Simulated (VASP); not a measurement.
# Ta in VASP: single point with LDA

Aim: the single point of Ta with LDA.

All numbers are computed with VASP 6.6.1; they aren't measurements. Logs are shortened: lines on timing, memory, paths and dates and some standing lists are left out, and cuts for length are marked.

### 1 The cell of the first run

The typed cell holds 4 atoms: a = 3.253 Å, b = 2.812 Å, c = 9.210 Å, α = 90.01°, β = 90.00°, γ = 125.34°.

### 2 Single point, LDA

The input, INCAR:

```
SYSTEM = Ta
PREC = Accurate ; ENCUT = 520
EDIFF = 1E-6 ; ISMEAR = 0
SIGMA = 0.15 ; LREAL = .False.
LASPH = .True. ; NELM = 100
ALGO = Fast ; ISIF = 2
LWAVE = .False. ; LCHARG = .False.
NBANDS = 30
```

The input, KPOINTS:

```
Automatic mesh
0
Gamma
  12 12 4
  0 0 0
```

The input, POSCAR:

```
Ta
1.0
    3.2527350376     -0.0012668791     -0.0011852194
   -1.6253955493      2.2943400825      0.0005257153
    0.0034811222     -0.0008727520      9.2098504207
Ta
4
Direct
    0.7500240779      0.5000344566      0.3750006003
    0.7499997059      0.4999989569      0.8749978542
    0.2500137614      0.5000203421      0.1250045916
    0.2499624548      0.4999462444      0.6249969538
```

Potentials or basis: VASP PAW LDA potentials, release 64 (Ta_pv).

Command:

```
cat potpaw_LDA.64/Ta_pv/POTCAR > POTCAR
mpirun -np 1 vasp_std > vasp.out
```

OUTCAR:

```text
SYSTEM = Ta
   PREC = Accurate
   ENCUT = 520
   EDIFF = 1E-6
   ISMEAR = 0
   LREAL = .False.
   LASPH = .True.
   NELM = 100
   ISIF = 2

 ion  position               nearest neighbor table
   1  0.750  0.500  0.375-   3 2.82   4 2.82   4 2.82   3 2.82   4 3.25   3 3.25   3 3.25   4 3.25

   2  0.750  0.500  0.875-   4 2.82   3 2.82   4 2.82   3 2.82   3 3.25   4 3.25   4 3.25   3 3.25

   3  0.250  0.500  0.125-   1 2.82   1 2.82   2 2.82   2 2.82   1 3.25   2 3.25   1 3.25   2 3.25

   4  0.250  0.500  0.625-   1 2.82   2 2.82   1 2.82   2 2.82   1 3.25   2 3.25   2 3.25   1 3.25

  LATTYP: Found a base centered monoclinic cell.
 ALAT       =    18.9829057677
 B/A-ratio  =     0.1713507690
 C/A-ratio  =     0.4851655080
 COS(beta)  =    -0.9703609256

  Lattice vectors:

 A1 = (   1.6238583661,   2.2939459554,  -9.2105099248)
 A2 = (  -1.6288766715,   2.2952128345,  -9.2093247054)
 A3 = (   0.0034811222,  -0.0008727520,   9.2098504207)

Analysis of symmetry for initial positions (statically):
=====================================================================
 Subroutine PRICEL returns:
 Original cell was already a primitive cell.

 Routine SETGRP: Setting up the symmetry group for a
 base centered monoclinic supercell.

 Subroutine GETGRP returns: Found  1 space group operations
 (whereof  1 operations were pure point group operations)
 out of a pool of  4 trial point group operations.

The static configuration has the point symmetry C_1 .

Analysis of symmetry for dynamics (positions and initial velocities):
=====================================================================
 Subroutine PRICEL returns:
 Original cell was already a primitive cell.

 Routine SETGRP: Setting up the symmetry group for a
 base centered monoclinic supercell.

 Subroutine GETGRP returns: Found  1 space group operations
 (whereof  1 operations were pure point group operations)
 out of a pool of  4 trial point group operations.

The dynamic configuration has the point symmetry C_1 .

 Subroutine INISYM returns: Found  1 space group operations
 (whereof  1 operations are pure point group operations),
 and found     1 'primitive' translations

----------------------------------------------------------------------------------------

                                     Primitive cell

  volume of cell :      68.7131

  direct lattice vectors                    reciprocal lattice vectors
     3.252735038 -0.001266879 -0.001185219     0.307518403  0.217857456 -0.000095590
    -1.625395549  2.294340083  0.000525715     0.000169819  0.435975473  0.000041250
     0.003481122 -0.000872752  9.209850421     0.000039565  0.000003150  0.108579382

  length of vectors
     3.252735500  2.811744544  9.209851120     0.376867946  0.435975508  0.108579389

  position of ions in fractional coordinates (direct lattice)
     0.750024078  0.500034457  0.375000600
     0.749999706  0.499998957  0.874997854
     0.250013761  0.500020342  0.125004592
     0.249962455  0.499946244  0.624996954

  ion indices of the primitive-cell ions
   primitive index   ion index
                 1           1
                 2           2
                 3           3
                 4           4

----------------------------------------------------------------------------------------

 KPOINTS: Automatic mesh

Automatic generation of k-mesh.
 Grid dimensions read from file:
 generate k-points for:   12   12    4

 Generating k-lattice:

  Cartesian coordinates                     Fractional coordinates (reciprocal lattice)
     0.025626534  0.018154788 -0.000007966     0.083333333  0.000000000  0.000000000
     0.000014152  0.036331289  0.000003438     0.000000000  0.083333333  0.000000000
     0.000009891  0.000000787  0.027144845     0.000000000 -0.000000000  0.250000000

  Length of vectors
     0.031405662  0.036331292  0.027144847

  Shift w.r.t. Gamma in fractional coordinates (k-lattice)
     0.000000000  0.000000000  0.000000000

 Subroutine IBZKPT returns following result:
 ===========================================

 Found    292 irreducible k-points:

 Following reciprocal coordinates:
            Coordinates               Weight
  0.000000  0.000000  0.000000      1.000000
  0.083333  0.000000  0.000000      2.000000
 -0.083333  0.083333  0.000000      2.000000
  0.166667  0.000000 -0.000000      2.000000
 -0.166667  0.166667 -0.000000      2.000000
  0.250000  0.000000 -0.000000      2.000000
[... 16 lines left out ...]
  0.416667  0.083333 -0.000000      2.000000
 -0.416667  0.500000  0.000000      2.000000
 [... further k-points ...]
   k-points           NKPTS =    292   k-points in BZ     NKDIM =    292   number of bands    NBANDS=     30
   number of dos      NEDOS =    301   number of ions     NIONS =      4
   total plane-waves  NPLWV =  40320
   dimension x,y,z NGX =    24 NGY =   24 NGZ =   70
   dimension x,y,z NGXF=    48 NGYF=   48 NGZF=  140
   ions per type =               4
   NGX,Y,Z   is equivalent  to a cutoff of  12.27, 14.19, 12.64 a.u.
   NGXF,Y,Z  is equivalent  to a cutoff of  24.53, 28.38, 25.27 a.u.
 SYSTEM =  Ta
   PREC   = accura    normal or accurate (medium, high low for compatibility)
   ISTART =      0    job   : 0-new  1-cont  2-samecut
   ICHARG =      2    charge: 1-file 2-atom 10-const
   ISPIN  =      1    spin polarized calculation?
   LNONCOLLINEAR =      F non collinear calculations
   LSORBIT =      F    spin-orbit coupling
   LASPH  =      T    aspherical Exc in radial PAW
   ENCUT  =  520.0 eV  38.22 Ry    6.18 a.u.   6.05  5.23 17.12*2*pi/ulx,y,z
   NELM   =    100;   NELMIN=  2; NELMDL= -5     # of ELM steps
   EDIFF  = 0.1E-05   stopping-criterion for ELM
   LREAL  =      F    real-space projection
[... 7 lines left out ...]
   TEBEG  =    0.0;   TEEND  =   0.0 temperature during run
   PSTRESS=    0.0 pullay stress
   NELECT =      44.0000    total number of electrons
   NUPDOWN=      -1.0000    fix difference up-down
   EMIN   =  10.00;   EMAX   =-10.00  energy-range for DOS
   EFERMI =   0.00;   METHOD = LEGACY
   ISMEAR =     0;   SIGMA  =   0.15  broadening in eV -4-tet -1-fermi 0-gaus
   EFERMI_NEDOS =   21; number of points for ismear=-14 and -15
   IALGO  =     68    algorithm
   IMIX   =      4    mixing-type and parameters
     AMIX     =   0.40;   BMIX     =  1.00
     AMIX_MAG =   1.60;   BMIX_MAG =  1.00
  volume/ion in A,a.u.               =      17.18       115.92
  Fermi-wavevector in a.u.,A,eV,Ry     =   1.411062  2.666520 27.090489  1.991095
  Thomas-Fermi vector in A             =   2.532952
   LORBIT       =      0    0 simple, 1 ext, 2 COOP (PROOUT), +10 PAW based schemes
   GGA     = CA    functional components
   LHFCALC =     F    Hartree Fock is set to
   AEXX    =    0.0000 exact exchange contribution
   IVDW    =     0    specifies the selected vdW correction
   LEPSILON=     F    determine dielectric tensor
   LRPA    =     F    only Hartree local field effects (RPA)
 non-spin polarized calculation
 RMM-DIIS sequential band-by-band and
 Gauss-broadening in eV      SIGMA  =   0.15
  energy-cutoff  :      520.00
  volume of cell :       68.71
 maximum number of plane-waves:      1868
   NGX = 13   NGY = 11   NGZ = 35

 number of electron      44.0000010 magnetization

 Free energy of the ion-electron system (eV)
  ---------------------------------------------------
  ext. energy  EPLUGINS =         0.00000000
  ---------------------------------------------------
  free energy    TOTEN  =       -51.34730517 eV

  energy without entropy =      -51.29926035  energy(sigma->0) =      -51.32328276

 E-fermi :   5.8020     XC(G=0): -13.0371

 val. band max:        5.7976875206   @ k =  -0.1667   0.3333   0.0000
 cond. band min:       5.8082945316   @ k =  -0.0000   0.4167  -0.2500
 fundamental gap:      0.0106070110
 Fermi energy:         5.8019967122

 k-point     1 :       0.0000    0.0000    0.0000
  band No.  band energies     occupation
      1     -28.2986      2.00000
      2     -27.6402      2.00000
      3     -27.6402      2.00000
      4     -27.3489      2.00000
      5     -27.1327      2.00000
      6     -27.1326      2.00000
[... 22 lines left out ...]
     29       9.3381      0.00000
     30       9.8868      0.00000

 k-point     2 :       0.0833    0.0000    0.0000
  band No.  band energies     occupation
      1     -28.2686      2.00000
      2     -27.6663      2.00000
      3     -27.6663      2.00000
      4     -27.3790      2.00000
      5     -27.1364      2.00000
      6     -27.1363      2.00000
[... 22 lines left out ...]
     29       9.6274      0.00000
     30       9.6729      0.00000

 k-point     3 :      -0.0833    0.0833    0.0000
  band No.  band energies     occupation
      1     -28.2686      2.00000
      2     -27.6663      2.00000
      3     -27.6663      2.00000
      4     -27.3790      2.00000
      5     -27.1364      2.00000
      6     -27.1363      2.00000
[... 22 lines left out ...]
     29       9.6231      0.00000
     30       9.6340      0.00000

 k-point     4 :       0.1667    0.0000   -0.0000
  band No.  band energies     occupation
      1     -28.1817      2.00000
      2     -27.7536      2.00000
      3     -27.7536      2.00000
      4     -27.4873      2.00000
      5     -27.1977      2.00000
      6     -27.1757      2.00000
[... 22 lines left out ...]
     29       9.6163      0.00000
     30      10.0117      0.00000

 k-point     5 :      -0.1667    0.1667   -0.0000
  band No.  band energies     occupation
      1     -28.1817      2.00000
      2     -27.7536      2.00000
      3     -27.7536      2.00000
      4     -27.4872      2.00000
      5     -27.1976      2.00000
      6     -27.1756      2.00000
[... 22 lines left out ...]
     29       9.6146      0.00000
     30      10.0148      0.00000
[... 526 lines left out ...]
     29      10.4504      0.00000
     30      10.7407      0.00000

 k-point    22 :      -0.3333    0.4167    0.0000
  band No.  band energies     occupation
      1     -28.1921      2.00000
      2     -28.1921      2.00000
      3     -28.0092      2.00000
      4     -27.9390      2.00000
      5     -27.7933      2.00000
      6     -27.3620      2.00000
[... 22 lines left out ...]
     29      10.4506      0.00000
     30      10.7427      0.00000

 k-point    23 :       0.4167    0.0833   -0.0000
  band No.  band energies     occupation
      1     -28.2761      2.00000
      2     -28.2760      2.00000
      3     -28.0585      2.00000
      4     -28.0387      2.00000
      5     -27.6146      2.00000
      6     -27.3789      2.00000
[... 22 lines left out ...]
     29      10.6820      0.00000
     30      10.7790      0.00000

 k-point    24 :      -0.4167    0.5000    0.0000
  band No.  band energies     occupation
      1     -28.2761      2.00000
      2     -28.2760      2.00000
      3     -28.0586      2.00000
      4     -28.0388      2.00000
      5     -27.6146      2.00000
      6     -27.3790      2.00000
[... 22 lines left out ...]
     29      10.6828      0.00000
     30      10.7751      0.00000

 [... further k-points ...]
[... 5 lines left out ...]
  --------------------------------------------------------------------------------------
  -------------------------------------------------------------------------------------
  Total        0.4151604      0.3531048      0.3633815     -0.0013315      0.0042860     -0.0005133
  in kB        9.6802657      8.2333193      8.4729395     -0.0310459      0.0999368     -0.0119683
  external PRESSURE =       8.7955082 kB  Pullay stress =       0.0000000 kB

 VOLUME and BASIS-vectors are now :
 -----------------------------------------------------------------------------
  energy-cutoff  :      520.00
  volume of cell :       68.71
      direct lattice vectors                 reciprocal lattice vectors
     3.252735038 -0.001266879 -0.001185219     0.307518403  0.217857456 -0.000095590
    -1.625395549  2.294340083  0.000525715     0.000169819  0.435975473  0.000041250
     0.003481122 -0.000872752  9.209850421     0.000039565  0.000003150  0.108579382

 POSITION                                       TOTAL-FORCE (eV/Angst)
 -----------------------------------------------------------------------------------
      1.62818      1.14597      3.45307        -0.000216     -0.000409     -0.000013
      1.62990      1.14545      8.05797        -0.000134     -0.000153      0.000248
      0.00093      1.14679      1.15124         0.000085      0.000008     -0.000277
      0.00263      1.14618      5.75610         0.000265      0.000553      0.000042
 -----------------------------------------------------------------------------------
    total drift:                               -0.000003     -0.000000      0.000005

  FREE ENERGIE OF THE ION-ELECTRON SYSTEM (eV)
  ---------------------------------------------------
  free  energy   TOTEN  =       -51.3473051716 eV

  energy  without entropy=      -51.2992603542  energy(sigma->0) =      -51.32328276
```

Run time: 8 min. Hardware: 1 thread of Intel Xeon 6975P-C, shared host; peak memory 0.5 GiB.

Results:

- Free energy: -51.3473 eV
- Pressure: 0.9 GPa
- Band gap on the k mesh: zero (band 22 reaches 7.21 eV, above the bottom of band 23 at 5.14 eV)

Caveat: the cell differs from its parent crystal (all atoms moved at random, sigma 0.1 Å a component, cell strained at random, sigma 0.01, then relaxed in part); spin-orbit coupling is left out, which moves the levels of the heavy elements.
